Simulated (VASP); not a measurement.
# SrCl2: accuracy against cost in the k-mesh and precision settings, part 2 of 3

A convergence test on SrCl2: the k-mesh and precision settings. The atoms are off their equilibrium sites, so that forces can be compared too. The series runs use r2SCAN. The atoms of the start are displaced at random from the sites of a Fm-3m cell.

VASP 6.6.1; r2SCAN; plane waves and PAW (Sr_sv, Cl).

So far. Step 6 (K-mesh: 7 7 7): Against the run before the energy moves by +0.02 meV an atom while the pressure stays within 0.01 GPa, after 14 cycles in 56 s.

**7. K-mesh: 8 8 8**

The input, INCAR:

```
SYSTEM = SrCl2
PREC = Accurate
ENCUT = 400
EDIFF = 1E-06
NELM = 100
ISMEAR = -1
SIGMA = 0.05
LREAL = .FALSE.
ALGO = Normal
METAGGA = R2SCAN
LASPH = .TRUE.
NBANDS = 18
LORBIT = 11
LWAVE = .FALSE.
LCHARG = .FALSE.
KPAR = 4
ISIF = 2
```

The input, POSCAR:

```
SrCl2
1.0
    0.0000000000      3.4883500000      3.4883500000
    3.4883500000      0.0000000000      3.4883500000
    3.4883500000      3.4883500000      0.0000000000
Sr Cl
1 2
Direct
   -0.0097240000     -0.0002240000     -0.0007080000
    0.2494120000      0.2559290000      0.2488050000
    0.7603750000      0.7503140000      0.7444680000
```

The input, KPOINTS:

```
Automatic mesh
0
Gamma
8 8 8
0 0 0
```

The projector-augmented-wave data sets are Sr_sv and Cl (PBE family, release 64).

Run with:

```console
$ mpirun -np 4 vasp_std
```

What it wrote:

```text
[... set-up lines as in an earlier step ...]
 entering main loop
       N       E                     dE             d eps       ncg     rms          rms(c)
DAV:   1     0.998598611342E+02    0.99860E+02   -0.10166E+04  9360   0.995E+02
DAV:   2    -0.343712548296E+02   -0.13423E+03   -0.13071E+03 12266   0.215E+02
DAV:   3    -0.423365088336E+02   -0.79653E+01   -0.79396E+01 13698   0.536E+01
DAV:   4    -0.425529833124E+02   -0.21647E+00   -0.21597E+00 14942   0.751E+00
[...]
DAV:  12    -0.356762543593E+02   -0.10859E-04   -0.81499E-06 15070   0.194E-02    0.857E-03
DAV:  13    -0.356762594972E+02   -0.51378E-05   -0.49032E-06 10828   0.149E-02    0.362E-03
DAV:  14    -0.356762594715E+02    0.25681E-07   -0.15005E-07 11628   0.275E-03
   1 F= -.35676259E+02 E0= -.35676259E+02  d E =-.517471E-10
```

Run time: 77 s. Hardware: 4 MPI ranks of Intel Xeon 6975P-C (Granite Rapids), shared host; peak memory 1.4 GiB; 4.6 min of CPU time.

Parts of OUTCAR (step 7):

```text
  Total        0.2116647      0.2016014      0.1913512      0.0523213     -0.0583199      0.0653507
  in kB        3.9945593      3.8046438      3.6112006      0.9874130     -1.1006199      1.2333054
  external PRESSURE =       3.8034679 kB  Pullay stress =       0.0000000 kB

 POSITION                                       TOTAL-FORCE (eV/Angst)
 -----------------------------------------------------------------------------------
      6.97345      6.94031      6.94200         0.019211      0.113801      0.180647
      1.76069      1.73796      1.76281        -0.074483     -0.004474     -0.049667
      5.21432      5.24942      5.26981         0.055272     -0.109328     -0.130980
 -----------------------------------------------------------------------------------
    total drift:                               -0.003611      0.004085      0.002421

  FREE ENERGIE OF THE ION-ELECTRON SYSTEM (eV)
  ---------------------------------------------------
  free  energy   TOTEN  =       -35.6762594715 eV

  energy  without entropy=      -35.6762594714  energy(sigma->0) =      -35.67625947

[... 1 part as in an earlier step ...]

[... 2 further parts left out ...]
[key lines of the parts left out:]
E-fermi :   0.8270
```

Against the run before the energy moves by -0.02 meV an atom while the pressure stays within 0.01 GPa, after 14 cycles in 77 s.

**8. K-mesh: 10 10 10**

INCAR is that of step 7.

POSCAR is that of step 7.

The input, KPOINTS:

```
Automatic mesh
0
Gamma
10 10 10
0 0 0
```

Run with:

```console
$ mpirun -np 4 vasp_std
```

What it wrote:

```text
[... set-up lines as in an earlier step ...]
 entering main loop
       N       E                     dE             d eps       ncg     rms          rms(c)
DAV:   1     0.990987412999E+02    0.99099E+02   -0.10151E+04 18144   0.993E+02
DAV:   2    -0.345098161706E+02   -0.13361E+03   -0.12986E+03 23706   0.217E+02
DAV:   3    -0.423545913855E+02   -0.78448E+01   -0.78208E+01 27010   0.534E+01
DAV:   4    -0.425532637377E+02   -0.19867E+00   -0.19818E+00 28620   0.723E+00
[...]
DAV:  12    -0.356762469524E+02   -0.10872E-04   -0.81546E-06 29188   0.194E-02    0.859E-03
DAV:  13    -0.356762521076E+02   -0.51552E-05   -0.49084E-06 20790   0.149E-02    0.364E-03
DAV:  14    -0.356762520807E+02    0.26860E-07   -0.15193E-07 22522   0.277E-03
   1 F= -.35676252E+02 E0= -.35676252E+02  d E =-.421540E-10
```

It took 2.2 min on 4 MPI ranks; peak memory 2.2 GiB; 8.8 min of CPU time.

Parts of OUTCAR (step 8):

```text
  Total        0.2117797      0.2017172      0.1914668      0.0523206     -0.0583194      0.0653467
  in kB        3.9967295      3.8068285      3.6133815      0.9874002     -1.1006092      1.2332299
  external PRESSURE =       3.8056465 kB  Pullay stress =       0.0000000 kB

 POSITION                                       TOTAL-FORCE (eV/Angst)
 -----------------------------------------------------------------------------------
      6.97345      6.94031      6.94200         0.019211      0.113798      0.180644
      1.76069      1.73796      1.76281        -0.074481     -0.004469     -0.049665
      5.21432      5.24942      5.26981         0.055270     -0.109330     -0.130979
 -----------------------------------------------------------------------------------
    total drift:                               -0.003615      0.004084      0.002419

  FREE ENERGIE OF THE ION-ELECTRON SYSTEM (eV)
  ---------------------------------------------------
  free  energy   TOTEN  =       -35.6762520807 eV

  energy  without entropy=      -35.6762520807  energy(sigma->0) =      -35.67625208

[... 1 part as in an earlier step ...]

[... 2 further parts left out ...]
[key lines of the parts left out:]
E-fermi :   0.8366
```

Against the run before the energy stays within 0.01 meV an atom and the pressure within 0.01 GPa, after 14 cycles in 2.2 min.

**9. The k-mesh series as a table**

This step: convergence of r2SCAN results with the mesh; plane waves and PAW (VASP 6.6.1).

This step runs nothing: it gathers the runs above.

Differences are taken from the run with 10 10 10. Results of the series, by row:

| setting | status | energy less the reference (meV/atom) | pressure (GPa) | largest force difference (meV/Å) | gap (eV) | SCF cycles | wall time (s) |
| --- | --- | --- | --- | --- | --- | --- | --- |
| 2 2 2 | converged | 11.34 | 0.5963 | 8.421 | 5.946 | 14 | 7.4 |
| 3 3 3 | converged | 0.2656 | 0.3861 | 0.187 | 6.136 | 14 | 9.8 |
| 4 4 4 | converged | 0.03895 | 0.3822 | 0.009 | 5.954 | 14 | 16.8 |
| 5 5 5 | converged | -0.008637 | 0.3792 | 0.007 | 6.024 | 14 | 25 |
| 7 7 7 | converged | 0.01397 | 0.3809 | 0.003 | 5.989 | 14 | 56 |
| 8 8 8 | converged | -0.002463 | 0.3803 | 0.005 | 5.954 | 14 | 77 |
| 10 10 10 | converged | 0 | 0.3806 | 0 | 5.954 | 14 | 134 |

**10. Precision settings: PREC = Low**

This step: r2SCAN; plane waves and PAW (Sr_sv, Cl) (VASP 6.6.1).

PREC sets the FFT grids, and LREAL, ADDGRID and LASPH trade speed for accuracy.

INCAR: that of step 8 with these lines changed.

```diff
@@ -1,3 +1,3 @@
 SYSTEM = SrCl2
-PREC = Accurate
+PREC = Low
 ENCUT = 400
```

POSCAR is that of step 8.

The input, KPOINTS:

```
Automatic mesh
0
Gamma
7 7 7
0 0 0
```

Run with:

```console
$ mpirun -np 4 vasp_std
```

What it wrote:

```text
[... set-up lines as in an earlier step ...]
 entering main loop
       N       E                     dE             d eps       ncg     rms          rms(c)
DAV:   1     0.987839094401E+02    0.98784E+02   -0.10155E+04  6192   0.996E+02
DAV:   2    -0.345425746408E+02   -0.13333E+03   -0.12992E+03  8094   0.216E+02
DAV:   3    -0.423301061872E+02   -0.77875E+01   -0.77647E+01  9038   0.534E+01
DAV:   4    -0.425332083127E+02   -0.20310E+00   -0.20258E+00  9766   0.748E+00
DAV:   5    -0.425368683588E+02   -0.36600E-02   -0.36585E-02  9156   0.922E-01    0.116E+01
DAV:   6    -0.356944879075E+02    0.68424E+01   -0.22069E+00 10090   0.961E+00    0.711E+00
DAV:   7    -0.356694930012E+02    0.24995E-01   -0.59214E-01  8388   0.496E+00    0.261E+00
DAV:   8    -0.356793357397E+02   -0.98427E-02   -0.35820E-02  8300   0.141E+00    0.916E-01
DAV:   9    -0.356797535127E+02   -0.41777E-03   -0.12105E-02  7172   0.635E-01    0.230E-01
DAV:  10    -0.356801384011E+02   -0.38489E-03   -0.45292E-04  8946   0.136E-01    0.931E-02
DAV:  11    -0.356805498298E+02   -0.41143E-03   -0.30992E-04  7140   0.130E-01    0.376E-02
DAV:  12    -0.356805611690E+02   -0.11339E-04   -0.81676E-06  9992   0.194E-02    0.847E-03
DAV:  13    -0.356805666616E+02   -0.54925E-05   -0.48984E-06  7128   0.150E-02    0.342E-03
DAV:  14    -0.356805666039E+02    0.57655E-07   -0.14586E-07  7708   0.271E-03
   1 F= -.35680567E+02 E0= -.35680567E+02  d E =-.177983E-10
```

Elapsed: 27 s, on 4 MPI ranks; peak memory 0.93 GiB.

Parts of OUTCAR (step 10):

```text
   NELECT =      24.0000    total number of electrons

 E-fermi :   0.8837

 k-point     1 :       0.0000    0.0000    0.0000
  band No.  band energies     occupation
    ...
      8      -2.3758      2.00000
      9      -2.3497      2.00000
     10      -0.5727      2.00000
     11      -0.5694      2.00000
     12      -0.5652      2.00000
     13       5.7390      0.00000
     14       6.4685      0.00000
     15       6.4833      0.00000
     16       9.3222      0.00000
     17       9.3372      0.00000
    ...

  Total        0.2089113      0.2003375      0.1909784      0.0504868     -0.0616235      0.0622125
  in kB        3.9425961      3.7807913      3.6041651      0.9527923     -1.1629645      1.1740818
  external PRESSURE =       3.7758508 kB  Pullay stress =       0.0000000 kB

 POSITION                                       TOTAL-FORCE (eV/Angst)
 -----------------------------------------------------------------------------------
      6.97345      6.94031      6.94200         0.027178      0.118955      0.197722
      1.76069      1.73796      1.76281        -0.089441     -0.001842     -0.062344
      5.21432      5.24942      5.26981         0.062263     -0.117113     -0.135378
 -----------------------------------------------------------------------------------
    total drift:                               -0.015999      0.025513     -0.032757

  FREE ENERGIE OF THE ION-ELECTRON SYSTEM (eV)
  ---------------------------------------------------
  free  energy   TOTEN  =       -35.6805666039 eV

  energy  without entropy=      -35.6805666039  energy(sigma->0) =      -35.68056660

[... 6 parts as in an earlier step ...]

[... 11 further parts left out ...]
```

Numbers from this step:

```yaml
irreducible_k_points: 172
fermi_energy: 0.8837 eV
pressure: 0.3776 GPa
valence_top_at_k: 0, -0.4286, 0.4286
least_direct_gap_at_k: 0, 0.4286, 0.4286
gap_on_the_k_mesh: 5.985 eV
least_direct_gap_on_the_k_mesh: 6.181 eV
```

The series starts at -11.8935 eV an atom and 0.38 GPa, after 14 cycles in 27 s.

**11. Precision settings: PREC = Medium**

INCAR: that of step 10 with these lines changed.

```diff
@@ -1,3 +1,3 @@
 SYSTEM = SrCl2
-PREC = Low
+PREC = Medium
 ENCUT = 400
```

POSCAR is that of step 10.

KPOINTS is that of step 10.

Run with:

```console
$ mpirun -np 4 vasp_std
```

What it wrote:

```text
[... set-up lines as in an earlier step ...]
 entering main loop
       N       E                     dE             d eps       ncg     rms          rms(c)
DAV:   1     0.987126719210E+02    0.98713E+02   -0.10153E+04  6192   0.996E+02
DAV:   2    -0.345662537452E+02   -0.13328E+03   -0.12987E+03  8094   0.216E+02
DAV:   3    -0.423467417674E+02   -0.77805E+01   -0.77577E+01  9038   0.534E+01
DAV:   4    -0.425494984818E+02   -0.20276E+00   -0.20224E+00  9766   0.748E+00
[...]
DAV:  12    -0.356787090677E+02   -0.10945E-04   -0.79697E-06  9962   0.192E-02    0.843E-03
DAV:  13    -0.356787143753E+02   -0.53076E-05   -0.48104E-06  7086   0.148E-02    0.341E-03
DAV:  14    -0.356787143221E+02    0.53187E-07   -0.14924E-07  7766   0.273E-03
   1 F= -.35678714E+02 E0= -.35678714E+02  d E =-.171899E-10
```

Run time: 27 s. Hardware: 4 MPI ranks; peak memory 0.97 GiB.

Parts of OUTCAR (step 11):

```text
  Total        0.2115961      0.2016941      0.1907589      0.0518396     -0.0606111      0.0646336
  in kB        3.9932642      3.8063920      3.6000232      0.9783218     -1.1438589      1.2197721
  external PRESSURE =       3.7998932 kB  Pullay stress =       0.0000000 kB

 POSITION                                       TOTAL-FORCE (eV/Angst)
 -----------------------------------------------------------------------------------
      6.97345      6.94031      6.94200         0.021401      0.114416      0.198637
      1.76069      1.73796      1.76281        -0.090357      0.005055     -0.053268
      5.21432      5.24942      5.26981         0.068956     -0.119471     -0.145369
 -----------------------------------------------------------------------------------
    total drift:                               -0.005225     -0.014501     -0.064629

  FREE ENERGIE OF THE ION-ELECTRON SYSTEM (eV)
  ---------------------------------------------------
  free  energy   TOTEN  =       -35.6787143221 eV

  energy  without entropy=      -35.6787143221  energy(sigma->0) =      -35.67871432

[... 2 parts as in an earlier step ...]

[... 1 further part left out ...]
[key lines of the parts left out:]
E-fermi :   0.8828
```

Against the first of the series the energy moves by +0.62 meV an atom while the pressure stays within 0.01 GPa, after 14 cycles in 27 s.

**12. Precision settings: PREC = Normal**

INCAR: that of step 11 with these lines changed.

```diff
@@ -1,3 +1,3 @@
 SYSTEM = SrCl2
-PREC = Medium
+PREC = Normal
 ENCUT = 400
```

POSCAR is that of step 11.

KPOINTS is that of step 11.

Run with:

```console
$ mpirun -np 4 vasp_std
```

What it wrote:

```text
[... set-up lines as in an earlier step ...]
 entering main loop
       N       E                     dE             d eps       ncg     rms          rms(c)
DAV:   1     0.986934586968E+02    0.98693E+02   -0.10152E+04  6192   0.996E+02
DAV:   2    -0.345697524297E+02   -0.13326E+03   -0.12986E+03  8094   0.216E+02
DAV:   3    -0.423495251474E+02   -0.77798E+01   -0.77570E+01  9038   0.534E+01
DAV:   4    -0.425522254141E+02   -0.20270E+00   -0.20218E+00  9766   0.748E+00
[...]
DAV:  12    -0.356762404222E+02   -0.11204E-04   -0.82325E-06  9946   0.196E-02    0.867E-03
DAV:  13    -0.356762457322E+02   -0.53100E-05   -0.48428E-06  7138   0.149E-02    0.366E-03
DAV:  14    -0.356762456937E+02    0.38484E-07   -0.14817E-07  7710   0.273E-03
   1 F= -.35676246E+02 E0= -.35676246E+02  d E =-.174140E-10
```

Run time: 27 s. Hardware: 4 MPI ranks; peak memory 1 GiB; 1.7 min of CPU time.

From OUTCAR (step 12):

```text
  Total        0.2121051      0.2014562      0.1919380      0.0519004     -0.0592244      0.0646476
  in kB        4.0028700      3.8019024      3.6222753      0.9794694     -1.1176896      1.2200363
  external PRESSURE =       3.8090159 kB  Pullay stress =       0.0000000 kB

 POSITION                                       TOTAL-FORCE (eV/Angst)
 -----------------------------------------------------------------------------------
      6.97345      6.94031      6.94200         0.020179      0.116228      0.181804
      1.76069      1.73796      1.76281        -0.074709     -0.005367     -0.050449
      5.21432      5.24942      5.26981         0.054530     -0.110861     -0.131355
 -----------------------------------------------------------------------------------
    total drift:                                0.001741      0.001978     -0.006231

  FREE ENERGIE OF THE ION-ELECTRON SYSTEM (eV)
  ---------------------------------------------------
  free  energy   TOTEN  =       -35.6762456937 eV

  energy  without entropy=      -35.6762456937  energy(sigma->0) =      -35.67624569

[... 2 parts as in an earlier step ...]

[... 1 further part left out ...]
[key lines of the parts left out:]
E-fermi :   0.8829
```

Against the first of the series the energy moves by +1.44 meV an atom while the pressure stays within 0.01 GPa, after 14 cycles in 27 s.

**13. Precision settings: PREC = Single**

INCAR: that of step 12 with these lines changed.

```diff
@@ -1,3 +1,3 @@
 SYSTEM = SrCl2
-PREC = Normal
+PREC = Single
 ENCUT = 400
```

POSCAR is that of step 12.

KPOINTS is that of step 12.

Run with:

```console
$ mpirun -np 4 vasp_std
```

What it wrote:

```text
[... set-up lines as in an earlier step ...]
 entering main loop
       N       E                     dE             d eps       ncg     rms          rms(c)
DAV:   1     0.987055953415E+02    0.98706E+02   -0.10153E+04  6192   0.996E+02
DAV:   2    -0.345674305413E+02   -0.13327E+03   -0.12987E+03  8094   0.216E+02
DAV:   3    -0.423486835079E+02   -0.77813E+01   -0.77585E+01  9038   0.534E+01
DAV:   4    -0.425514832835E+02   -0.20280E+00   -0.20228E+00  9766   0.748E+00
[...]
DAV:  12    -0.356765476904E+02   -0.10909E-04   -0.82137E-06  9882   0.197E-02    0.875E-03
DAV:  13    -0.356765528051E+02   -0.51147E-05   -0.48856E-06  7200   0.150E-02    0.373E-03
DAV:  14    -0.356765527865E+02    0.18616E-07   -0.14812E-07  7640   0.274E-03
   1 F= -.35676553E+02 E0= -.35676553E+02  d E =-.173772E-10
```

The job ended after 48 s (4 MPI ranks; peak memory 0.98 GiB; 3.1 min of CPU time).

From OUTCAR (step 13):

```text
  Total        0.2016425      0.1928951      0.1816668      0.0515756     -0.0555553      0.0645064
  in kB        3.8054194      3.6403370      3.4284365      0.9733406     -1.0484464      1.2173722
  external PRESSURE =       3.6247310 kB  Pullay stress =       0.0000000 kB

 POSITION                                       TOTAL-FORCE (eV/Angst)
 -----------------------------------------------------------------------------------
      6.97345      6.94031      6.94200         0.019281      0.116541      0.184365
      1.76069      1.73796      1.76281        -0.078465     -0.003480     -0.054839
      5.21432      5.24942      5.26981         0.059184     -0.113060     -0.129526
 -----------------------------------------------------------------------------------
    total drift:                               -0.005386      0.006179     -0.000497

  FREE ENERGIE OF THE ION-ELECTRON SYSTEM (eV)
  ---------------------------------------------------
  free  energy   TOTEN  =       -35.6765527865 eV

  energy  without entropy=      -35.6765527864  energy(sigma->0) =      -35.67655279

[... 2 parts as in an earlier step ...]

[... 1 further part left out ...]
[key lines of the parts left out:]
E-fermi :   0.8832
```

Against the first of the series the energy moves by +1.34 meV an atom and the pressure by -0.02 GPa, after 14 cycles in 48 s.

**14. Precision settings: PREC = Accurate**

INCAR: that of step 13 with these lines changed.

```diff
@@ -1,3 +1,3 @@
 SYSTEM = SrCl2
-PREC = Single
+PREC = Accurate
 ENCUT = 400
```

POSCAR is that of step 13.

KPOINTS is that of step 13.

Run with:

```console
$ mpirun -np 4 vasp_std
```

What it wrote:

```text
[... set-up lines as in an earlier step ...]
 entering main loop
       N       E                     dE             d eps       ncg     rms          rms(c)
[... 14 cycles as in an earlier step ...]
   1 F= -.35676210E+02 E0= -.35676210E+02  d E =-.175494E-10
```

It took 49 s on 4 MPI ranks; peak memory 1.2 GiB.

Parts of OUTCAR (step 14):

```text
[... 6 parts as in an earlier step ...]

[... 1 further part left out ...]
[key lines of the parts left out:]
E-fermi :   0.8829
```

Against the first of the series the energy moves by +1.45 meV an atom while the pressure stays within 0.01 GPa, after 14 cycles in 49 s.

(Continued in part 3 of 3.)

[Lines on the potential files, build, host, timing and source positions are cut from VASP's logs without a mark.]

[Logs are printed without paths, hosts, clocks, repeated set-up lines and the standing remarks that a program may print on its own settings, such as how far it seeks lower states.]

[Hosts, paths, dates, database ids (printed as entryN), source tags and the programs' standing remarks are cut or masked in the printed files.]

[A measured line is paired with the nearest computed mode of its activity, which favours agreement.]

[In band tables of VASP the shares of atoms and orbitals are scaled to a sum of 1 inside the atoms' spheres.]
